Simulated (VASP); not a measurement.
# Re2C (P6_3/mmc) in VASP: a series of runs

Runs on Re2C. Level: r2SCAN. Tasks: single point.

All numbers are computed with VASP 6.6.1; they aren't measurements. Logs are shortened: lines on timing, memory, paths and dates and some standing lists are left out, and cuts for length are marked.

**1. The cell of the first run**

Symmetry: P6_3/mmc, No. 194, hexagonal system. The conventional cell has a = 2.846 Å, b = 2.846 Å, c = 9.844 Å, α = 90.00°, β = 90.00°, γ = 120.00°. Re (site symmetry 3m) has 3 C at 2.16 Å and 10 Re at 2.69 to 2.85 Å within 2.9 Å. C (site symmetry -6m2) has 6 Re at 2.16 Å and 6 C at 2.85 Å within 2.9 Å.

**2. Single point, r2SCAN**

POSCAR

```
Re2C
1.0
    2.8464906084      0.0000000000      0.0000000000
   -1.4232453042      2.4651331785      0.0000000000
    0.0000000000      0.0000000000      9.8438679749
Re C
4 2
Direct
    0.3333333333      0.6666666667      0.6082687343
    0.6666666667      0.3333333333      0.1082687343
    0.6666666667      0.3333333333      0.3917312657
    0.3333333333      0.6666666667      0.8917312657
    0.3333333333      0.6666666667      0.2500000000
    0.6666666667      0.3333333333      0.7500000000
```

INCAR.step1

```
SYSTEM = Re2C
PREC = Accurate
ENCUT = 520
ISMEAR = 0
SIGMA = 0.1
LREAL = .FALSE.
LASPH = .TRUE.
NELM = 100
NBANDS = 27
GGA = PE
ALGO = Normal
EDIFF = 1E-4
LWAVE = .TRUE.
LCHARG = .FALSE.
```

INCAR.step2

```
SYSTEM = Re2C
PREC = Accurate
ENCUT = 520
EDIFF = 1E-6
ISMEAR = 0
SIGMA = 0.1
LREAL = .FALSE.
LASPH = .TRUE.
NELM = 100
ALGO = Normal
ISIF = 2
LWAVE = .FALSE.
LCHARG = .TRUE.
METAGGA = R2SCAN
LMIXTAU = .TRUE.
LELF = .TRUE.
LVHAR = .TRUE.
NBANDS = 27
ISTART = 1
```

KPOINTS

```
Automatic mesh
0
G
  15 15 4
  0 0 0
```

Potentials or basis: VASP PAW PBE potentials, release 64 (Re, C).

Launch:

```sh
cat potpaw_PBE.64/Re/POTCAR potpaw_PBE.64/C/POTCAR > POTCAR
cp INCAR.step1 INCAR
mpirun -np 1 vasp_std > vasp.out
cp INCAR.step2 INCAR
mpirun -np 1 vasp_std > vasp.out
```

OUTCAR:

```text
SYSTEM = Re2C
   PREC = Accurate
   ENCUT = 520
   EDIFF = 1E-6
   ISMEAR = 0
   LREAL = .FALSE.
   LASPH = .TRUE.
   NELM = 100
   ISIF = 2
   METAGGA = R2SCAN
   ISTART = 1

 ion  position               nearest neighbor table
   1  0.333  0.667  0.608-   6 2.16   6 2.16   6 2.16   3 2.69   3 2.69   3 2.69   4 2.79
   2  0.667  0.333  0.108-   5 2.16   5 2.16   5 2.16   4 2.69   4 2.69   4 2.69   3 2.79
   3  0.667  0.333  0.392-   5 2.16   5 2.16   5 2.16   1 2.69   1 2.69   1 2.69   2 2.79
   4  0.333  0.667  0.892-   6 2.16   6 2.16   6 2.16   2 2.69   2 2.69   2 2.69   1 2.79
   5  0.333  0.667  0.250-   2 2.16   3 2.16   2 2.16   3 2.16   2 2.16   3 2.16
   6  0.667  0.333  0.750-   1 2.16   4 2.16   1 2.16   4 2.16   1 2.16   4 2.16

  LATTYP: Found a hexagonal cell.
 ALAT       =     2.8464906084
 C/A-ratio  =     3.4582471292

  Lattice vectors:

 A1 = (   2.8464906084,   0.0000000000,   0.0000000000)
 A2 = (  -1.4232453042,   2.4651331785,   0.0000000000)
 A3 = (   0.0000000000,   0.0000000000,   9.8438679749)

Analysis of symmetry for initial positions (statically):
=====================================================================
 Subroutine PRICEL returns:
 Original cell was already a primitive cell.

 Routine SETGRP: Setting up the symmetry group for a
 hexagonal supercell.

 Subroutine GETGRP returns: Found 24 space group operations
 (whereof 12 operations were pure point group operations)
 out of a pool of 24 trial point group operations.

The static configuration has the point symmetry D_3d.
 The point group associated with its full space group is D_6h.

Analysis of symmetry for dynamics (positions and initial velocities):
=====================================================================
 Subroutine PRICEL returns:
 Original cell was already a primitive cell.

 Routine SETGRP: Setting up the symmetry group for a
 hexagonal supercell.

 Subroutine GETGRP returns: Found 24 space group operations
 (whereof 12 operations were pure point group operations)
 out of a pool of 24 trial point group operations.

The dynamic configuration has the point symmetry D_3d.
 The point group associated with its full space group is D_6h.

 Subroutine INISYM returns: Found 24 space group operations
 (whereof 12 operations are pure point group operations),
 and found     1 'primitive' translations

----------------------------------------------------------------------------------------

                                     Primitive cell

  volume of cell :      69.0742

  direct lattice vectors                    reciprocal lattice vectors
     2.846490608  0.000000000  0.000000000     0.351309784  0.202828798  0.000000000
    -1.423245304  2.465133178  0.000000000     0.000000000  0.405657596  0.000000000
     0.000000000  0.000000000  9.843867975     0.000000000  0.000000000  0.101586084

  length of vectors
     2.846490608  2.846490608  9.843867975     0.405657596  0.405657596  0.101586084

  position of ions in fractional coordinates (direct lattice)
     0.333333333  0.666666667  0.608268734
     0.666666667  0.333333333  0.108268734
     0.666666667  0.333333333  0.391731266
     0.333333333  0.666666667  0.891731266
     0.333333333  0.666666667  0.250000000
     0.666666667  0.333333333  0.750000000

  ion indices of the primitive-cell ions
   primitive index   ion index
                 1           1
                 2           2
                 3           3
                 4           4
                 5           5
                 6           6

----------------------------------------------------------------------------------------

 KPOINTS: Automatic mesh

Automatic generation of k-mesh.
 Grid dimensions read from file:
 generate k-points for:   15   15    4

 Generating k-lattice:

  Cartesian coordinates                     Fractional coordinates (reciprocal lattice)
     0.023420652  0.013521920  0.000000000     0.066666667  0.000000000  0.000000000
     0.000000000  0.027043840  0.000000000     0.000000000  0.066666667  0.000000000
     0.000000000  0.000000000  0.025396521     0.000000000  0.000000000  0.250000000

  Length of vectors
     0.027043840  0.027043840  0.025396521

  Shift w.r.t. Gamma in fractional coordinates (k-lattice)
     0.000000000  0.000000000  0.000000000

 Subroutine IBZKPT returns following result:
 ===========================================

 Found     81 irreducible k-points:

 Following reciprocal coordinates:
            Coordinates               Weight
  0.000000  0.000000  0.000000      1.000000
  0.066667 -0.000000  0.000000      6.000000
  0.133333 -0.000000  0.000000      6.000000
  0.200000 -0.000000  0.000000      6.000000
  0.266667 -0.000000  0.000000      6.000000
  0.333333  0.000000  0.000000      6.000000
[... 16 lines left out ...]
  0.333333  0.200000  0.000000     12.000000
  0.400000  0.200000  0.000000      6.000000
 [... further k-points ...]
   k-points           NKPTS =     81   k-points in BZ     NKDIM =     81   number of bands    NBANDS=     27
   number of dos      NEDOS =    301   number of ions     NIONS =      6
   total plane-waves  NPLWV =  46080
   dimension x,y,z NGX =    24 NGY =   24 NGZ =   80
   dimension x,y,z NGXF=    48 NGYF=   48 NGZF=  160
   ions per type =               4   2
   NGX,Y,Z   is equivalent  to a cutoff of  14.02, 14.02, 13.51 a.u.
   NGXF,Y,Z  is equivalent  to a cutoff of  28.03, 28.03, 27.02 a.u.
 SYSTEM =  Re2C
   PREC   = accura    normal or accurate (medium, high low for compatibility)
   ISTART =      1    job   : 0-new  1-cont  2-samecut
   ICHARG =      0    charge: 1-file 2-atom 10-const
   ISPIN  =      1    spin polarized calculation?
   LNONCOLLINEAR =      F non collinear calculations
   LSORBIT =      F    spin-orbit coupling
   LASPH  =      T    aspherical Exc in radial PAW
   ENCUT  =  520.0 eV  38.22 Ry    6.18 a.u.   5.29  5.29 18.30*2*pi/ulx,y,z
   NELM   =    100;   NELMIN=  2; NELMDL=  0     # of ELM steps
   EDIFF  = 0.1E-05   stopping-criterion for ELM
   LREAL  =      F    real-space projection
   EDIFFG = 0.1E-04   stopping-criterion for IOM
   NSW    =      0    number of steps for IOM
   IBRION =     -1    ionic relax: 0-MD 1-quasi-New 2-CG
   NFREE  =      0    steps in history (QN), initial steepest desc. (CG)
   ISIF   =      2    stress and relaxation
   ISYM   =      2    0-nonsym 1-usesym 2-fastsym
   POTIM  = 0.5000    time-step for ionic-motion
   TEBEG  =    0.0;   TEEND  =   0.0 temperature during run
   PSTRESS=    0.0 pullay stress
   NELECT =      36.0000    total number of electrons
   NUPDOWN=      -1.0000    fix difference up-down
   EMIN   =  10.00;   EMAX   =-10.00  energy-range for DOS
   EFERMI =   0.00;   METHOD = LEGACY
   ISMEAR =     0;   SIGMA  =   0.10  broadening in eV -4-tet -1-fermi 0-gaus
   EFERMI_NEDOS =   21; number of points for ismear=-14 and -15
   IALGO  =     38    algorithm
   IMIX   =      4    mixing-type and parameters
     AMIX     =   0.40;   BMIX     =  1.00
     AMIX_MAG =   1.60;   BMIX_MAG =  1.00
  volume/ion in A,a.u.               =      11.51        77.69
  Fermi-wavevector in a.u.,A,eV,Ry     =   1.317459  2.489636 23.615599  1.735698
  Thomas-Fermi vector in A             =   2.447498
   LORBIT       =      0    0 simple, 1 ext, 2 COOP (PROOUT), +10 PAW based schemes
   METAGGA = R2SCAN    functional components
   LHFCALC =     F    Hartree Fock is set to
   AEXX    =    0.0000 exact exchange contribution
   IVDW    =     0    specifies the selected vdW correction
   LEPSILON=     F    determine dielectric tensor
   LRPA    =     F    only Hartree local field effects (RPA)
 non-spin polarized calculation
 Gauss-broadening in eV      SIGMA  =   0.10
  energy-cutoff  :      520.00
  volume of cell :       69.07
 maximum number of plane-waves:      1877
 NGX is ok and might be reduce to    24
   NGX = 11   NGY = 11   NGZ = 37

 number of electron      36.0000000 magnetization

 Free energy of the ion-electron system (eV)
  ---------------------------------------------------
  ext. energy  EPLUGINS =         0.00000000
  ---------------------------------------------------
  free energy    TOTEN  =      -230.03425408 eV

  energy without entropy =     -230.02909013  energy(sigma->0) =     -230.03167210

 E-fermi :   8.6743     XC(G=0): -14.9664

 val. band max:        8.6405978446   @ k =   0.2000  -0.0000   0.2500
 cond. band min:       8.6979935747   @ k =   0.2000   0.0667   0.5000
 fundamental gap:      0.0573957302
 Fermi energy:         8.6742793939

 k-point     1 :       0.0000    0.0000    0.0000
  band No.  band energies     occupation
      1      -6.6404      2.00000
      2      -5.9691      2.00000
      3      -1.4119      2.00000
      4      -0.0515      2.00000
      5       2.4548      2.00000
      6       2.9341      2.00000
[... 19 lines left out ...]
     26      11.3594      0.00000
     27      13.2089      0.00000

 k-point     2 :       0.0667   -0.0000    0.0000
  band No.  band energies     occupation
      1      -6.5354      2.00000
      2      -5.8994      2.00000
      3      -1.2372      2.00000
      4       0.0957      2.00000
      5       2.5478      2.00000
      6       2.8302      2.00000
[... 19 lines left out ...]
     26      11.8299      0.00000
     27      13.2788      0.00000

 k-point     3 :       0.1333   -0.0000    0.0000
  band No.  band energies     occupation
      1      -6.2362      2.00000
      2      -5.7019      2.00000
      3      -0.7375      2.00000
      4       0.4984      2.00000
      5       2.3719      2.00000
      6       2.8292      2.00000
[... 19 lines left out ...]
     26      12.9258      0.00000
     27      13.0787      0.00000

 k-point     4 :       0.2000   -0.0000    0.0000
  band No.  band energies     occupation
      1      -5.7891      2.00000
      2      -5.4083      2.00000
      3       0.0010      2.00000
      4       1.0173      2.00000
      5       1.6972      2.00000
      6       3.1134      2.00000
[... 19 lines left out ...]
     26      13.1725      0.00000
     27      13.8802      0.00000
[... 516 lines left out ...]
      4       1.4361      2.00000
      5       1.8719      2.00000
      6       2.1007      2.00000
[... 19 lines left out ...]
     26      13.4389      0.00000
     27      13.6222      0.00000

 k-point    23 :       0.3333    0.2000    0.0000
  band No.  band energies     occupation
      1      -4.0500      2.00000
      2      -3.9341      2.00000
      3       0.6269      2.00000
      4       1.0624      2.00000
      5       1.9583      2.00000
      6       2.1158      2.00000
[... 19 lines left out ...]
     26      13.2440      0.00000
     27      14.1174      0.00000

 k-point    24 :       0.4000    0.2000    0.0000
  band No.  band energies     occupation
      1      -3.9646      2.00000
      2      -3.8286      2.00000
      3       0.5061      2.00000
      4       0.9117      2.00000
      5       1.8924      2.00000
      6       2.3761      2.00000
[... 19 lines left out ...]
     26      13.5562      0.00000
     27      14.4246      0.00000

 [... further k-points ...]
[... 5 lines left out ...]
  --------------------------------------------------------------------------------------
  -------------------------------------------------------------------------------------
  Total        0.7888945      0.7888945      0.9566230      0.0000000     -0.0000000      0.0000000
  in kB       18.2984194     18.2984194     22.1888859      0.0000000     -0.0000000      0.0000000
  external PRESSURE =      19.5952416 kB  Pullay stress =       0.0000000 kB

 VOLUME and BASIS-vectors are now :
 -----------------------------------------------------------------------------
  energy-cutoff  :      520.00
  volume of cell :       69.07
      direct lattice vectors                 reciprocal lattice vectors
     2.846490608  0.000000000  0.000000000     0.351309784  0.202828798  0.000000000
    -1.423245304  2.465133178  0.000000000     0.000000000  0.405657596  0.000000000
     0.000000000  0.000000000  9.843867975     0.000000000  0.000000000  0.101586084

 POSITION                                       TOTAL-FORCE (eV/Angst)
 -----------------------------------------------------------------------------------
     -0.00000      1.64342      5.98772        -0.000000      0.000000     -0.180126
      1.42325      0.82171      1.06578         0.000000     -0.000000     -0.180126
      1.42325      0.82171      3.85615         0.000000     -0.000000      0.180126
     -0.00000      1.64342      8.77808        -0.000000      0.000000      0.180126
     -0.00000      1.64342      2.46097        -0.000000      0.000000     -0.000000
      1.42325      0.82171      7.38290         0.000000     -0.000000     -0.000000
 -----------------------------------------------------------------------------------
    total drift:                               -0.000000      0.000000     -0.000000

  FREE ENERGIE OF THE ION-ELECTRON SYSTEM (eV)
  ---------------------------------------------------
  free  energy   TOTEN  =      -230.0342540762 eV

  energy  without entropy=     -230.0290901336  energy(sigma->0) =     -230.03167210
```

Run time: 5.2 min. Hardware: 1 thread of Intel Xeon 6975P-C (Granite Rapids), shared host; peak memory 0.29 GiB.

What came out:

| Property | Result |
| --- | --- |
| Free energy | -230.0343 eV |
| Pressure | 2.0 GPa |
| Largest force | 0.180 eV/Å |
| Band gap on the k mesh | zero (bands 18 and 19 overlap by 3.33 eV) |

Forces in eV/Å, atoms in the order of the input:
```
Re   0.000  0.000 -0.180
Re   0.000  0.000 -0.180
Re   0.000  0.000  0.180
Re   0.000  0.000  0.180
C    0.000  0.000  0.000
C    0.000  0.000  0.000
```

Levels at points of the mesh, in eV from the Fermi level:
```tsv
k point	band 14	band 15	band 16	band 17	band 18	band 19	band 20	band 21	band 22	band 23
(0.00, 0.00, 0.00)	-2.07	-2.07	-1.95	-1.95	-1.91	0.43	0.43	0.44	0.60	0.60
(0.00, 0.00, 0.50)	-2.18	-2.18	-2.18	-1.10	-1.10	-1.10	-1.10	1.09	1.09	1.99
```

Caveat: the PAW data sets were made with another functional, which shifts forces and pressure a little; spin-orbit coupling is left out, which moves the levels of the heavy elements.

**3. Single point, r2SCAN (12.20 Å³/atom)**

This run uses another cell than the first one, of 12.20 Å³/atom.

POSCAR

```
Re2C
1.0
    2.9078648543      0.0000000000      0.0000000000
   -1.4539324272      2.5182848346      0.0000000000
    0.0000000000      0.0000000000      9.9986811502
Re C
4 2
Direct
    0.3333333333      0.6666666667      0.6085253895
    0.6666666667      0.3333333333      0.1085253895
    0.6666666667      0.3333333333      0.3914746105
    0.3333333333      0.6666666667      0.8914746105
    0.3333333333      0.6666666667      0.2500000000
    0.6666666667      0.3333333333      0.7500000000
```

INCAR.step1

```
ALGO = Normal
EDIFF = 1E-4
ENCUT = 520
GGA = PE
ISMEAR = 0
LASPH = T
LCHARG = F
LREAL = F
LWAVE = T
NBANDS = 27
NELM = 80
PREC = Accurate
SIGMA = 0.1
```

INCAR.step2

```
ALGO = Normal
EDIFF = 1E-6
ENCUT = 520
ISIF = 2
ISMEAR = 0
ISTART = 1
LASPH = T
LCHARG = F
LMIXTAU = T
LREAL = F
LWAVE = F
METAGGA = R2SCAN
NBANDS = 27
NELM = 80
PREC = Accurate
SIGMA = 0.1
```

KPOINTS

```
k-points
0
Gamma
  15 15 4
```

Potentials or basis: VASP PAW PBE potentials, release 64 (Re, C).

Launch:

```sh
cat potpaw_PBE.64/Re/POTCAR potpaw_PBE.64/C/POTCAR > POTCAR
cp INCAR.step1 INCAR
mpirun -np 1 vasp_std > vasp.out
cp INCAR.step2 INCAR
mpirun -np 1 vasp_std > vasp.out
```

Wall time 16 min (1 thread of Intel Xeon 8259CL, shared host); peak memory 0.31 GiB.

It converged, with:

```yaml
Free_energy: -229.7821 eV
Pressure: -20.3 GPa
Largest_force: 0.134 eV/Å
Band_gap_on_the_k_mesh: zero (bands 18 and 19 overlap by 3.03 eV)
```

Forces in eV/Å, atoms in the order of the input:
```
Re   0.000  0.000 -0.134
Re   0.000  0.000 -0.134
Re   0.000  0.000  0.134
Re   0.000  0.000  0.134
C    0.000  0.000  0.000
C    0.000  0.000  0.000
```

Stress tensor (GPa, compression positive):
```
-20.40   0.00   0.00
  0.00 -20.40   0.00
  0.00   0.00 -20.11
```

Levels at points of the mesh, in eV from the Fermi level:
```
           k point  band 16  band 17  band 18  band 19  band 20  band 21
(0.00, 0.00, 0.00)    -1.80    -1.80    -1.80     0.38     0.38     0.54
(0.00, 0.00, 0.50)    -2.01    -1.03    -1.03    -1.03    -1.03     1.17
```

Caveat: the cell stands under tension; the PAW data sets were made with another functional, which shifts forces and pressure a little; spin-orbit coupling is left out, which moves the levels of the heavy elements.

(Part 1 of 2 ends here.)
